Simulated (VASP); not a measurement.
# B2Ru (Pmmn) in VASP: a series of runs, part 2 of 2

VASP 6.6.1. The steps go on from the part before.

## Step 5: Relaxation of cell and atoms, PBEsol

This run uses another cell than the first one, of 8.97 Å³/atom.

Input file INCAR:

```
SYSTEM = B2Ru
  ALGO = Normal
  EDIFF = 1E-7
  EDIFFG = -0.01
  ENCUT = 600
  GGA = PS
  IBRION = 2
  ISIF = 3
  ISMEAR = 1
  LASPH = .TRUE.
  LCHARG = .FALSE.
  LREAL = .FALSE.
  LWAVE = .FALSE.
  NELM = 60
  NSW = 100
  PREC = Accurate
  SIGMA = 0.15
```

Input file KPOINTS:

```
k-points
0
G
  7 5 5
  0 0 0
```

Input file POSCAR:

```
B2Ru
1.0
    2.8650000000      0.0000000000      0.0000000000
    0.0000000000      4.6450000000      0.0000000000
    0.0000000000      0.0000000000      4.0450000000
B Ru
4 2
Direct
    0.0000000000      0.8090000000      0.3610000000
    0.0000000000      0.1910000000      0.3610000000
    0.5000000000      0.3090000000      0.6390000000
    0.5000000000      0.6910000000      0.6390000000
    0.0000000000      0.0000000000      0.8492000000
    0.5000000000      0.5000000000      0.1508000000
```

Potentials or basis: VASP PAW PBE potentials, release 64 (B, Ru_pv).

Started as:

```
$ cat potpaw_PBE.64/B/POTCAR potpaw_PBE.64/Ru_pv/POTCAR > POTCAR
$ mpirun -np 1 vasp_std > vasp.out
```

OUTCAR:

```text
SYSTEM = B2Ru
   EDIFF = 1E-7
   EDIFFG = -0.01
   ENCUT = 600
   GGA = PS
   IBRION = 2
   ISIF = 3
   ISMEAR = 1
   LASPH = .TRUE.
   LREAL = .FALSE.
   NELM = 60
   NSW = 100
   PREC = Accurate

 ion  position               nearest neighbor table
   1  0.000  0.809  0.361-   2 1.77   4 1.90   4 1.90   5 2.16   6 2.20   6 2.20   5 2.25
   2  0.000  0.191  0.361-   1 1.77   3 1.90   3 1.90   5 2.16   6 2.20   6 2.20   5 2.25
   3  0.500  0.309  0.639-   4 1.77   2 1.90   2 1.90   6 2.16   5 2.20   5 2.20   6 2.25
   4  0.500  0.691  0.639-   3 1.77   1 1.90   1 1.90   6 2.16   5 2.20   5 2.20   6 2.25
   5  0.000  0.000  0.849-   1 2.16   2 2.16   3 2.20   4 2.20   3 2.20   4 2.20   1 2.25   2 2.25
                             6 2.99   6 2.99   6 2.99   6 2.99
   6  0.500  0.500  0.151-   3 2.16   4 2.16   1 2.20   2 2.20   1 2.20   2 2.20   3 2.25   4 2.25
                             5 2.99   5 2.99   5 2.99   5 2.99

  LATTYP: Found a simple orthorhombic cell.
 ALAT       =     2.8650000000
 B/A-ratio  =     1.4118673647
 C/A-ratio  =     1.6212914485

[... 521 lines left out ...]

 E-fermi :  10.6706     XC(G=0): -13.3231

 val. band max:       10.6277027605   @ k =   0.0000   0.2000   0.4000
 cond. band min:      10.7371007632   @ k =   0.4286   0.2000   0.0000
 fundamental gap:      0.1093980026
 Fermi energy:        10.6706469937

 k-point     1 :       0.0000    0.0000    0.0000
  band No.  band energies     occupation
      1     -33.1495      2.00000
      2     -33.1084      2.00000
      3     -32.9297      2.00000
      4     -32.6851      2.00000
      5     -32.6314      2.00000
      6     -32.5647      2.00000
[... 637 lines left out ...]
     23      13.3517     -0.00000
     24      13.7966      0.00000

 [... further k-points ...]

------------------------ aborting loop because EDIFF is reached ----------------------------------------

  FORCE on cell =-STRESS in cart. coord.  units (eV):
  Direction    XX          YY          ZZ          XY          YZ          ZX
  --------------------------------------------------------------------------------------
  -------------------------------------------------------------------------------------
  Total       -0.0155190     -0.0445251     -0.0304044      0.0000000      0.0000000      0.0000000
  in kB       -0.4685367     -1.3442672     -0.9179475      0.0000000      0.0000000      0.0000000
  external PRESSURE =      -0.9102505 kB  Pullay stress =       0.0000000 kB
[... 21 lines left out ...]
  FREE ENERGIE OF THE ION-ELECTRON SYSTEM (eV)
  ---------------------------------------------------
  free  energy   TOTEN  =       -50.4108036836 eV

  energy  without entropy=      -50.4140363130  energy(sigma->0) =      -50.41188123

 reached required accuracy - stopping structural energy minimisation
```

OSZICAR:

```text
N       E                     dE             d eps       ncg     rms          rms(c)
DAV:   1     0.368834709671E+03    0.36883E+03   -0.24399E+04  1728   0.190E+03
DAV:   2    -0.391941409857E+02   -0.40803E+03   -0.40323E+03  1864   0.497E+02
[... 80 lines left out ...]
   8 F= -.50410800E+02 E0= -.50411867E+02  d E =-.646534E-04
       N       E                     dE             d eps       ncg     rms          rms(c)
DAV:   1    -0.504108247308E+02   -0.24917E-04   -0.87432E-04  1752   0.271E-01    0.393E-02
DAV:   2    -0.504108089654E+02    0.15765E-04   -0.12503E-04  1848   0.955E-02    0.177E-02
DAV:   3    -0.504108044224E+02    0.45430E-05   -0.19846E-05  1984   0.342E-02    0.721E-03
DAV:   4    -0.504108036118E+02    0.81057E-06   -0.47932E-06  2104   0.149E-02    0.232E-03
DAV:   5    -0.504108036836E+02   -0.71762E-07   -0.15792E-07  1104   0.342E-03
   9 F= -.50410804E+02 E0= -.50411881E+02  d E =-.685419E-04
```

CONTCAR:

```text
B2Ru
   1.00000000000000
     2.8433524078335508    0.0000000000000000    0.0000000000000000
     0.0000000000000000    4.6363408632309682    0.0000000000000000
     0.0000000000000000    0.0000000000000000    4.0255358303717541
  B               Ru
     4     2
Direct
     0.0000000000000000    0.8046176949535687    0.3621509841548883
     0.0000000000000000    0.1953823050464313    0.3621509841548883
     0.5000000000000000    0.3046176949535687    0.6378490158451118
     0.5000000000000000    0.6953823050464313    0.6378490158451118
     0.0000000000000000    0.0000000000000000    0.8484339549923626
     0.5000000000000000    0.5000000000000000    0.1515660450076375

  0.00000000E+00  0.00000000E+00  0.00000000E+00
  0.00000000E+00  0.00000000E+00  0.00000000E+00
  0.00000000E+00  0.00000000E+00  0.00000000E+00
  0.00000000E+00  0.00000000E+00  0.00000000E+00
  0.00000000E+00  0.00000000E+00  0.00000000E+00
  0.00000000E+00  0.00000000E+00  0.00000000E+00
```

It took 4.1 min on 1 thread of AMD EPYC 7R13, shared host; peak memory 0.18 GiB.

What came out:

* Free energy: -50.4108 eV
* Relaxed volume: 8.84 Å³/atom
* Relaxed cell: a = 2.843 Å, b = 4.636 Å, c = 4.026 Å, α = 90.00°, β = 90.00°, γ = 90.00°
* Space group after relaxing (to 0.1 Å): Pmmn (No. 59)
* Energy gained by relaxing: 5.7 meV/atom
* Ionic steps: 9
* Pressure after relaxing: -0.1 GPa
* Largest force after relaxing: 0.009 eV/Å
* Band gap on the k mesh: zero (bands 20 and 21 overlap by 1.25 eV)

Forces in eV/Å, atoms in the order of the input:
```
B    0.000 -0.001  0.004
B    0.000  0.001  0.004
B    0.000 -0.001 -0.004
B    0.000  0.001 -0.004
Ru   0.000  0.000 -0.009
Ru   0.000  0.000  0.009
```

Step by step:
| step | energy change (eV) | largest force (eV/Å) | pressure (GPa) | volume (Å³) |
| --- | --- | --- | --- | --- |
| 1 | 0.0000 | 0.4777 | -4.57 | 53.83 |
| 2 | 0.0057 | 0.6377 | 8.30 | 51.86 |
| 3 | -0.0300 | 0.1751 | 1.26 | 52.87 |
| 4 | -0.0321 | 0.0606 | -0.89 | 53.17 |
| 5 | -0.0336 | 0.0321 | -0.07 | 53.05 |
| 6 | -0.0341 | 0.0168 | 0.01 | 53.05 |
| 7 | -0.0342 | 0.0064 | 0.08 | 53.04 |
| 8 | -0.0343 | 0.0113 | -0.14 | 53.07 |
| 9 | -0.0343 | 0.0087 | -0.09 | 53.07 |

Final structure:
```
CELL_PARAMETERS angstrom
2.84335 0.00000 0.00000
0.00000 4.63634 0.00000
0.00000 0.00000 4.02554
ATOMIC_POSITIONS crystal
B 0.00000 0.80462 0.36215
B 0.00000 0.19538 0.36215
B 0.50000 0.30462 0.63785
B 0.50000 0.69538 0.63785
Ru 0.00000 0.00000 0.84843
Ru 0.50000 0.50000 0.15157
```

Levels at points of the mesh, in eV from the Fermi level:
```tsv
k point	band 18	band 19	band 20	band 21	band 22	band 23
(0.00, 0.00, 0.00)	-2.18	-1.76	-1.15	0.09	1.88	4.10
```

Caveat: the PAW data sets were made with another functional, which shifts forces and pressure a little.

## Step 6: Summary

```tsv
task	level	cell	cutoff (eV)	gap on the mesh (eV)	pressure (GPa)	largest force (eV/Å)
single point	PBEsol+D3(BJ)	a = 2.819, b = 4.607, c = 4.006 Å, 6 atoms, atomic positions A	520	none	0.2	0.03
single point	PBEsol	a = 2.843, b = 4.634, c = 4.025 Å, 6 atoms, atomic positions B	520	none	0.2	0.02
single point	BLYP+D3(BJ)	a = 2.850, b = 4.636, c = 4.039 Å, 6 atoms, atomic positions C	520	none	0.6	0.04
relaxation of cell and atoms	PBEsol	relaxed from a = 2.865, b = 4.645, c = 4.045 Å, 6 atoms, atomic positions D	600	none	-0.1	0.01
```

Alike in all rows: potentials or basis VASP PAW PBE potentials, release 64 (B, Ru_pv); no spin polarisation; k mesh 7 × 5 × 5; smearing methfessel-paxton 0.15 eV.

Caveats: the PAW data sets were made with another functional, which shifts forces and pressure a little.

Absolute energies hang on the potentials; compare differences alone.

The gap in the log of VASP goes by the Fermi energy; the results here count the filled bands.